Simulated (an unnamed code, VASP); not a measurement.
**TlBiSe2: VASP beside the unnamed code**

One calculation is typed for both programs; each brings its own data sets and cutoff. How far apart do they land? The cell is taken from a series of VASP runs on this material, whose earlier steps may have relaxed, scaled or displaced it; both programs get it as it stands.

Calculated with the unnamed code; plane waves, with VASP 6.6.1 beside it; relaxation of cell and atoms at LDA.

**1. The structure**

Symmetry: R-3m, No. 166, trigonal system. Conventional cell: a = 4.210 Å, b = 4.210 Å, c = 21.707 Å, α = 90.00°, β = 90.00°, γ = 120.00°. Nearest to Bi lie 6 Se at 2.93 Å. Tl has 6 Se at 3.13 Å nearest. Se has 3 Bi at 2.93 Å and 3 Tl at 3.13 Å nearest. Farther neighbours and most contacts between anions are not listed.

**2. The unnamed code: relaxation of cell and atoms, LDA**

The unnamed code runs on its default PAW (the set named soft_2) files.

The relaxed volume is the usual yardstick between codes: its relative difference is about their pressure difference at one cell divided by the bulk modulus.

Contents of input.yaml:

```yaml
crystal:
  lattice:
    - [2.1049586952, 1.2152984693, 7.2357777771]
    - [-2.1049586952, 1.2152984693, 7.2357777771]
    - [0.0, -2.4305969386, 7.2357777771]
  atoms:
    - { symbol: Bi, position: [0.0, 0.0, 0.0] }
    - { symbol: Tl, position: [0.5, 0.5, 0.5] }
    - { symbol: Se, position: [0.257711872, 0.257711872, 0.257711872] }
    - { symbol: Se, position: [0.742288128, 0.742288128, 0.742288128] }
hamiltonian:
  xc: lda
  pseudopotentials: { kind: paw }
kpoints:
  mp_grid: { grid: [6, 6, 6] }
scf:
  occupations: { method: gaussian, width: 0.03 }
relax:
  f_tol: 0.01
  max_steps: 60
  cell: { stress_tol: 0.05 }
output:
  forces: true
  stress: true
```

Started as:

```console
dft run input.yaml --threads 4 --pin off --max-ram 9216MiB --backend cpu --events-out ev --progress --plain --runs-dir out
```

Numbers of over 12 decimals in the logs are rounded to 6 here.

The log of the run:

```text
basis.fft_grid_basis auto: the FFT boxes are laid along the combinations [[1, 0, -1], [0, 1, -1], [0, 0, 1]] of the cell's own vectors, 4.210, 4.210 and 7.633 Å long. The dense box has 30×30×54 points. Along the cell's own vectors, as sized, it would have 54×54×54, 3.24 times as many. Of the 12 symmetry operations that the crystal satisfies within crystal.symmetry.tolerance (time reversal apart; of a slab, those that [...]
Engine: dft, aarch64-unknown-linux-gnu
Pseudopotentials: kind: paw
Pseudopotential: Bi, paw, valence charge 15, recommended cutoff 420 eV (normal), Bi.paw
Pseudopotential: Tl, paw, valence charge 13, recommended cutoff 420 eV (normal), Tl.paw
Pseudopotential: Se, paw, valence charge 16, recommended cutoff 420 eV (normal), Se.paw
Functional definition: SPW92
  exchange = slater_x
  correlation = pw_c
Crystal: 4 atoms, lattice volume = 111.061 Å³
Basis set: ecut = 420 eV, 2161 PW (Γ), FFT grids on a1−a3, a2−a3, a3
Bands: 36, of which v1, the nominal top of the filled ones, is band 30 counted from 1 (29 counted from 0)
Symmetry: 12 space group operations
Space group: R-3m (ITA 166), of the structure as read, at distance tolerance 4.8e-5 Å
k-points: 32 of 216
Non-local potential: Bi, projectors of the file, l = 0: 2, l = 1: 2, l = 2: 2, l = 3: 2
Non-local potential: Tl, projectors of the file, l = 0: 2, l = 1: 2, l = 2: 2, l = 3: 1
Non-local potential: Se, projectors of the file, l = 0: 2, l = 1: 2, l = 2: 3, l = 3: 1
PAW form: soft (Blöchl's): semilocal exchange-correlation on the pseudo side does not see the compensation charge
PAW frozen core: Bi, regenerated for the run's functional, and the local potential with it (the file was generated under x = pbe(κ = 0.804, μ = 0.219515), c = pbe(β = 0.066725))
PAW frozen core: Tl, regenerated for the run's functional, and the local potential with it (the file was generated under x = pbe(κ = 0.804, μ = 0.219515), c = pbe(β = 0.066725))
PAW frozen core: Se, regenerated for the run's functional, and the local potential with it (the file was generated under x = pbe(κ = 0.804, μ = 0.219515), c = pbe(β = 0.066725))
PAW one-centre angular grid: Bi, 590 points (default); XC on 64 Gauss nodes
PAW one-centre angular grid: Tl, 590 points (default); XC on 64 Gauss nodes
PAW one-centre angular grid: Se, 590 points (default); XC on 64 Gauss nodes
Initial density: superposition of atomic densities (neutral atoms: chi_scale 0, normalization atom), corrected by the library's trained network
Initial wavefunctions: pseudopotential atomic-orbital guess
Functional: x = slater, c = lda
SCF iter   1: F=—  HF=-34000.603478 eV  |F-HF|=—  |Δ(HF+E_count)|=         —  Δρ=4.38e-3  dr2=1.84e-2  ethr=1.77e-3  ⟨swp⟩=7.7  Hψ=4917  notcnv=0  defer=1
preconditioner: auto → Resta (q_TF=auto, 2.462 Å⁻¹)  ε∞=4.2  [insulator: Δε(μ)=0.167 eV  Ē_g=10.754 eV  σ=0.030 eV  W_gap=1.00  n_scr=28 (ndim 8)  ℏωp=19.3 eV  f_vac=0.024  D(μ)=0.00/eV (n_scr^D=0)  ε∞_Penn≈4.2]
SCF iter   2: F=—  HF=-34000.596587 eV  |F-HF|=—  |Δ(HF+E_count)|=   6.89e-3  Δρ=2.31e-3  dr2=3.83e-3  ethr=3.06e-5  ⟨swp⟩=2.0  Hψ=1961  notcnv=0  defer=48
SCF iter   3: F=—  HF=-34000.595611 eV  |F-HF|=—  |Δ(HF+E_count)|=   9.76e-4  Δρ=5.48e-4  dr2=3.55e-4  ethr=6.38e-6  ⟨swp⟩=2.7  Hψ=1729  notcnv=0  defer=48
SCF iter   4: F=—  HF=-34000.595535 eV  |F-HF|=—  |Δ(HF+E_count)|=   7.56e-5  Δρ=1.40e-4  dr2=1.94e-5  ethr=5.92e-7  ⟨swp⟩=2.1  Hψ=1487  notcnv=0  defer=48
SCF iter   5: F=—  HF=-34000.595543 eV  |F-HF|=—  |Δ(HF+E_count)|=   7.89e-6  Δρ=3.12e-5  dr2=1.07e-6  ethr=3.24e-8  ⟨swp⟩=2.0  Hψ=2064  notcnv=0  defer=48
SCF iter   6: F=—  HF=-34000.595543 eV  |F-HF|=—  |Δ(HF+E_count)|=   4.44e-7  Δρ=1.48e-5  dr2=2.08e-7  ethr=1.67e-10  ⟨swp⟩=5.0  Hψ=4925  notcnv=0
SCF iter   7: F=-34000.595543 eV  HF=-34000.595543 eV  |F-HF|=3.35e-9  |Δ(HF+E_count)|=   1.01e-7  Δρ=3.91e-6  dr2=2.33e-8  ethr=1.67e-10  ⟨swp⟩=4.0  Hψ=3772  notcnv=0
SCF 1 converged in 7 iterations: F = -34000.595543 eV  dr2 = 2.33e-8
  greatest PAW one-centre occupation: 1.000 electrons in one spin orbital (limit 2), on the Se atom at site 3 (counted from 0), in its partial waves of l = 2
relax step   1: F+E_penalty+E_count = -34000.59554294 eV  Δ(F+E_penalty+E_count) = +0.000e0 eV  max|allowed force component| = 1.953e-2 eV/Å  Δτ_max = 0.0000 Å  P = -0.154 GPa  Ω = 111.061 Å³  (7 SCF iters, dr2 threshold 1.00e-7 eV, accepted)
[...]
relax step   2: F+E_penalty+E_count = -34000.59555551 eV  Δ(F+E_penalty+E_count) = -1.257e-5 eV  max|allowed force component| = 3.328e-2 eV/Å  Δτ_max = 0.0053 Å  P = +0.160 GPa  Ω = 110.586 Å³  energy of the carried Pulay correction = +9.039e-5 eV  (5 SCF iters, dr2 threshold 6.20e-8 eV, rejected (line search))
[...]
relax step   3: F+E_penalty+E_count = -34000.59573660 eV  Δ(F+E_penalty+E_count) = -1.937e-4 eV  max|allowed force component| = 2.187e-3 eV/Å  Δτ_max = 0.0015 Å  P = -0.025 GPa  Ω = 110.847 Å³  energy of the carried Pulay correction = +4.079e-5 eV  (8 SCF iters, accepted)
[...]
relax step   4: F+E_penalty+E_count = -34000.59569753 eV  Δ(F+E_penalty+E_count) = +3.908e-5 eV  max|allowed force component| = 2.186e-3 eV/Å  Δτ_max = 0.0000 Å  P = -0.025 GPa  Ω = 110.847 Å³  stress off target by 2.79e-2 GPa  SCF on the basis re-selected at this cell (its energy is not comparable with the rows above)  (4 SCF iters)
basis re-selected at this cell: Δ(F+E_penalty+E_count) = +3.908e-5 eV, ΔP = +0.000 GPa vs the last step (what re-selecting the basis moved, of the pressure what is left beyond the Pulay correction that the steps carried, after the strain that the cell walked since its last selection, with what the two solves' SCF thresholds leave and, on support functions, any second-order correction that the steps lacked; it is no m [...]
SCF converged after 4 iterations
Free energy (F): -34000.595698 eV
Harris-Foulkes:  -34000.595698 eV  (|F-HF|=0.00e0)
Internal energy: -34000.595698 eV  (E = F + TS)
E sigma→0 (E₀):  -34000.595698 eV
Entropy (-TS):   -0.000000 eV (-0.000 meV/atom)
Fermi energy:    9.225371 eV
--- Per-component energies (eV) ---
  E_band       = -857.448618
  E_kinetic    = 874.210246
  E_local      = -7349.024923  (includes V_loc(G=0)·N_el)
  E_nonlocal   = -290.756895
  E_hartree    = 3264.891672
  E_xc         = -588.668608
  E_vxc        = -487.031228  (∫ρ·V_xc dr)
  E_paw        = -23873.013394  (= ΣΔE_a)
  E_vpaw       = -134.627511  (= ΣTr[D̂ρ^β])
  E_aug_tail   = -0.001706  (compensation charges beyond the density's cutoff)
  E_ewald      = -6042.520368
  E_core_change = 4.288279  (= ΣΔE_core)
  E_smearing   = -0.000000  (= −TS)
  E_closure    = -0.000000  (closes the sum)
  Σ components = -34000.595698   (vs F -34000.595698, Δ=0.00e0)
--- Forces (eV/Å), atoms counted from 1 ---
  atom   1  Bi     0.00000000    -0.00000000     0.00000000
  atom   2  Tl    -0.00000000     0.00000000     0.00000000
  atom   3  Se     0.00000000     0.00000000     0.00218586
  atom   4  Se    -0.00000000    -0.00000000    -0.00218586
  max |Σ_I F_I| component: 5.78e-19 eV/Å
--- Stress (GPa, compression-positive) ---
       -0.027857       0.000000       0.000000
        0.000000      -0.027857       0.000000
        0.000000       0.000000      -0.018682
  P = ⅓ Tr σ = -0.0248 GPa (-0.248 kbar)
--- Relaxed structure (3 steps of the walk, 2 accepted, 1 SCFs on fresh bases) ---
  F+E_penalty+E_count = -34000.59569753 eV   max|allowed force component| = 2.186e-3 eV/Å   (the final SCF, on the basis selected at the relaxed cell)
  cell:  # Å, volume = 110.8465 Å³
    - [2.103390, 1.214393, 7.232559]
    - [-2.103390, 1.214393, 7.232559]
    - [0, -2.428785, 7.232559]
  atoms:
    - { symbol: Bi, position: [0, 0, 0] }
    - { symbol: Tl, position: [0.500000, 0.500000, 0.500000] }
    - { symbol: Se, position: [0.257779, 0.257779, 0.257779] }
    - { symbol: Se, position: [0.742221, 0.742221, 0.742221] }
```

Elapsed: 12 s, on 4 threads of Arm Neoverse N1, shared host; peak memory 0.47 GiB; 46 s of CPU time.

**3. VASP: relaxation of cell and atoms, LDA**

The same cell, functional (in two slightly different forms), mesh and smearing now go to VASP, with its own data sets and cutoff.

Lines of VASP's logs that name or quote its potential files are left out.

Contents of INCAR:

```
SYSTEM = TlBiSe2
PREC = Accurate
ENCUT = 450
EDIFF = 1E-06
NELM = 100
ISMEAR = 0
SIGMA = 0.03
LREAL = .FALSE.
ALGO = Normal
GGA = CA
NBANDS = 26
LORBIT = 11
LWAVE = .FALSE.
LCHARG = .FALSE.
KPAR = 4
IBRION = 2
NSW = 50
ISIF = 3
EDIFFG = -0.004
```

Contents of POSCAR:

```
TlBiSe2
1.0
    2.1049586952      1.2152984693      7.2357777771
   -2.1049586952      1.2152984693      7.2357777771
    0.0000000000     -2.4305969386      7.2357777771
Bi Tl Se
1 1 2
Direct
    0.0000000000      0.0000000000      0.0000000000
    0.5000000000      0.5000000000      0.5000000000
    0.2577118720      0.2577118720      0.2577118720
    0.7422881280      0.7422881280      0.7422881280
```

Contents of KPOINTS:

```
Automatic mesh
0
Gamma
6 6 6
0 0 0
```

The projector-augmented-wave data sets are Bi_d, Tl_d and Se (LDA family, release 64).

Started as:

```console
mpirun -np 4 vasp_std
```

The log of the run:

```text
[banner, memory and clock lines left out]
running    4 mpi-ranks, on    1 nodes
 distrk:  each k-point on    1 cores,    4 groups
 distr:  one band on    1 cores,    1 groups

 POSCAR found type information on POSCAR BiTlSe
 POSCAR found :  3 types and       4 ions
 LDA part: xc-table for (Slater(with rela. corr.)+CA(PZ))
 , standard interpolation
 POSCAR, INCAR and KPOINTS ok, starting setup
 FFT: planning ... GRIDC
 FFT: planning ... GRID_SOFT
 FFT: planning ... GRID
 WAVECAR not read
 entering main loop
       N       E                     dE             d eps       ncg     rms          rms(c)
DAV:   1     0.306098694926E+03    0.30610E+03   -0.18088E+04  1664   0.137E+03
DAV:   2     0.855662265044E+01   -0.29754E+03   -0.29081E+03  1840   0.355E+02
DAV:   3    -0.171764253721E+02   -0.25733E+02   -0.24954E+02  2014   0.107E+02
DAV:   4    -0.179656820115E+02   -0.78926E+00   -0.78778E+00  1904   0.199E+01
DAV:   5    -0.179881928930E+02   -0.22511E-01   -0.22507E-01  2272   0.358E+00    0.519E+00
DAV:   6    -0.174486710724E+02    0.53952E+00   -0.13693E+00  2126   0.620E+00    0.329E+00
DAV:   7    -0.174462680773E+02    0.24030E-02   -0.27578E-01  1754   0.208E+00    0.160E+00
DAV:   8    -0.174420826377E+02    0.41854E-02   -0.21456E-02  2008   0.110E+00    0.282E-01
DAV:   9    -0.174414888577E+02    0.59378E-03   -0.33471E-03  1914   0.355E-01    0.622E-02
DAV:  10    -0.174415197439E+02   -0.30886E-04   -0.28458E-04  1890   0.960E-02    0.299E-02
DAV:  11    -0.174415244654E+02   -0.47215E-05   -0.40134E-05  2096   0.303E-02    0.847E-03
DAV:  12    -0.174415238079E+02    0.65757E-06   -0.79934E-06  1888   0.141E-02
   1 F= -.17441524E+02 E0= -.17441524E+02  d E =-.174415E+02
 curvature:   0.00 expect dE= 0.000E+00 dE for cont linesearch  0.000E+00
 trial: gam= 0.00000 g(F)=  0.277E-06 g(S)=  0.484E-05 ort = 0.000E+00 (trialstep = 0.100E+01)
 search vector abs. value=  0.512E-05
 reached required accuracy - stopping structural energy minimisation
```

OUTCAR, selected parts (step 3):

```text
ion  position               nearest neighbor table
   1  0.000  0.000  0.000-   4 2.93   3 2.93   4 2.93   4 2.93   3 2.93   3 2.93
   2  0.500  0.500  0.500-   3 3.13   4 3.13   3 3.13   3 3.13   4 3.13   4 3.13
   3  0.258  0.258  0.258-   1 2.93   1 2.93   1 2.93   2 3.13   2 3.13   2 3.13
   4  0.742  0.742  0.742-   1 2.93   1 2.93   1 2.93   2 3.13   2 3.13   2 3.13

  LATTYP: Found a trigonal (rhomboedric) cell.
 ALAT       =     7.6331043172
 COS(alpha) =     0.8479050632

 Subroutine GETGRP returns: Found 12 space group operations
 (whereof 12 operations were pure point group operations)

The static configuration has the point symmetry D_3d.

 Found     32 irreducible k-points:

   k-points           NKPTS =     32   k-points in BZ     NKDIM =     32   number of bands    NBANDS=     26

   dimension x,y,z NGX =    54 NGY =   54 NGZ =   54
   dimension x,y,z NGXF=   108 NGYF=  108 NGZF=  108

   ENCUT  =  450.0 eV  33.07 Ry    5.75 a.u.  13.20 13.20 13.20*2*pi/ulx,y,z

   NELECT =      40.0000    total number of electrons

 k-points in reciprocal lattice and weights: Automatic mesh
   0.00000000  0.00000000  0.00000000       0.005
   0.16666667 -0.00000000  0.00000000       0.028
   0.33333333 -0.00000000 -0.00000000       0.028
   0.50000000  0.00000000 -0.00000000       0.014
   0.16666667  0.16666667  0.00000000       0.028
   0.33333333  0.16666667 -0.00000000       0.056
   0.50000000  0.16666667  0.00000000       0.056
  -0.33333333  0.16666667 -0.00000000       0.056
  -0.16666667  0.16666667  0.00000000       0.028
[...]
-0.33333333  0.50000000  0.33333333       0.028
   0.50000000  0.50000000  0.50000000       0.005

 average (electrostatic) potential at core
       1-106.1406       2 -83.8439       3 -59.0711       4 -59.0711

 E-fermi :   5.2672

 k-point     1 :       0.0000    0.0000    0.0000
  band No.  band energies     occupation
    ...
     16       2.9888      2.00000
     17       2.9888      2.00000
     18       3.6701      2.00000
     19       3.6701      2.00000
     20       5.1179      2.00000
     21       5.3916      0.00000
     22       6.5524      0.00000
     23       6.5524      0.00000
     24      10.3226      0.00000
     25      10.7976      0.00000
    ...

 k-point     2 :       0.1667   -0.0000    0.0000
  band No.  band energies     occupation
    ...
     16       2.5787      2.00000
     17       2.8795      2.00000
     18       3.5148      2.00000
     19       3.9019      2.00000
     20       4.1815      2.00000
     21       6.4520      0.00000
     22       7.1367      0.00000
     23       7.5795      0.00000
     24       9.3144      0.00000
     25       9.7968      0.00000
    ...

 k-point     3 :       0.3333   -0.0000   -0.0000
  band No.  band energies     occupation
    ...
     16       1.9910      2.00000
     17       2.6053      2.00000
     18       3.2111      2.00000
     19       3.2385      2.00000
     20       3.8701      2.00000
     21       6.9679      0.00000
     22       7.6047      0.00000
     23       7.9330      0.00000
     24       9.2007      0.00000
     25       9.8872      0.00000
    ...

  Total        0.0114220      0.0114220      0.0118532      0.0000000     -0.0000000      0.0000000
  in kB        0.1647738      0.1647738      0.1709943      0.0000000     -0.0000000      0.0000000
  external PRESSURE =       0.1668473 kB  Pullay stress =       0.0000000 kB

  energy-cutoff  :      450.00
  volume of cell :      111.06
      direct lattice vectors                 reciprocal lattice vectors
     2.104958695  1.215298469  7.235777777     0.237534352  0.137140522  0.046067381
    -2.104958695  1.215298469  7.235777777    -0.237534352  0.137140522  0.046067381
     0.000000000 -2.430596939  7.235777777     0.000000000 -0.274281044  0.046067381

 POSITION                                       TOTAL-FORCE (eV/Angst)
 -----------------------------------------------------------------------------------
      0.00000      0.00000      0.00000        -0.000000     -0.000000      0.000000
      0.00000      0.00000     10.85367         0.000000     -0.000000      0.000000
      0.00000      0.00000      5.59424        -0.000000     -0.000000      0.001693
      0.00000      0.00000     16.11310        -0.000000      0.000000     -0.001693
 -----------------------------------------------------------------------------------
    total drift:                                0.000000     -0.000000      0.000000

  FREE ENERGIE OF THE ION-ELECTRON SYSTEM (eV)
  ---------------------------------------------------
  free  energy   TOTEN  =       -17.4415238079 eV

  energy  without entropy=      -17.4415236889  energy(sigma->0) =      -17.44152375

 reached required accuracy - stopping structural energy minimisation

 total charge
# of ion       s       p       d       tot
------------------------------------------
    1        1.624   1.076   9.965  12.665
    2        1.255   0.262   9.658  11.175
    3        1.484   2.302   0.023   3.809
    4        1.484   2.302   0.023   3.809
--------------------------------------------------
tot          5.847   5.942  19.670  31.458

[... 3 further parts left out ...]
```

CONTCAR:

```
TlBiSe2
   1.00000000000000
     2.1049586952000001    1.2152984693000000    7.2357777771000000
    -2.1049586952000001    1.2152984693000000    7.2357777771000000
     0.0000000000000000   -2.4305969385999999    7.2357777771000000
  Bi              Tl              Se
     1     1     2
Direct
     0.0000000000000000    0.0000000000000000    0.0000000000000000
     0.5000000000000000    0.5000000000000000    0.5000000000000000
     0.2577118720000016    0.2577118720000016    0.2577118720000016
     0.7422881279999984    0.7422881279999984    0.7422881279999984
```

The run keeps the 12 symmetry operations of its start, so it cannot find a distortion of lower symmetry.

**4. Differences**

Known differences besides the potentials themselves: the two LDA forms differ slightly; both relaxations stop at a tolerance, which leaves soft axes loose, and VASP keeps its plane-wave basis; the data sets hold 60 valence electrons in the unnamed code (default PAW (the set named soft_2) files) and 40 in VASP; the cutoff is 420 eV in the unnamed code and 450 eV in VASP; VASP's log shows a relativistic correction to its local exchange, the unnamed code's none; the unnamed code adds a Pulay correction to the stress that steers its cell, VASP none. Total energies have different zeros and are not compared.

The two programs side by side:

```csv
quantity,unnamed code,VASP,difference
volume (Å³),110.85,111.06,-0.19 %
"edge a after relaxation, in the typed setting (Å)",7.630,7.633,-0.05 %
```

The walks stopped with -0.02 GPa left in the unnamed code and 0.02 GPa in VASP; each walk ends within a tolerance, so the volume difference is uncertain by about these residues over the bulk modulus, most in soft cells.

**5. What came out**

| Property | Result |
| --- | --- |
| difference in volume (relaxation of cell and atoms, LDA) | -0.19 % |

In words: The difference in volume is -0.19 % (relaxation of cell and atoms, LDA), within the 1.2 % picked in this series as the mark of a large difference, as far as the stopping tolerances let one tell. Such differences can come from data sets, numerical settings and the points named under the comparisons, not from the functional's error against experiment.

[Lines on the potential files, build, host, timing and source positions are cut from VASP's logs without a mark.]

[Logs are printed without paths, hosts, clocks, repeated set-up lines and the standing remarks that a program may print on its own settings, such as how far it seeks lower states.]

[Hosts, paths, dates, database ids (printed as entryN), source tags and the programs' standing remarks are cut or masked in the printed files.]
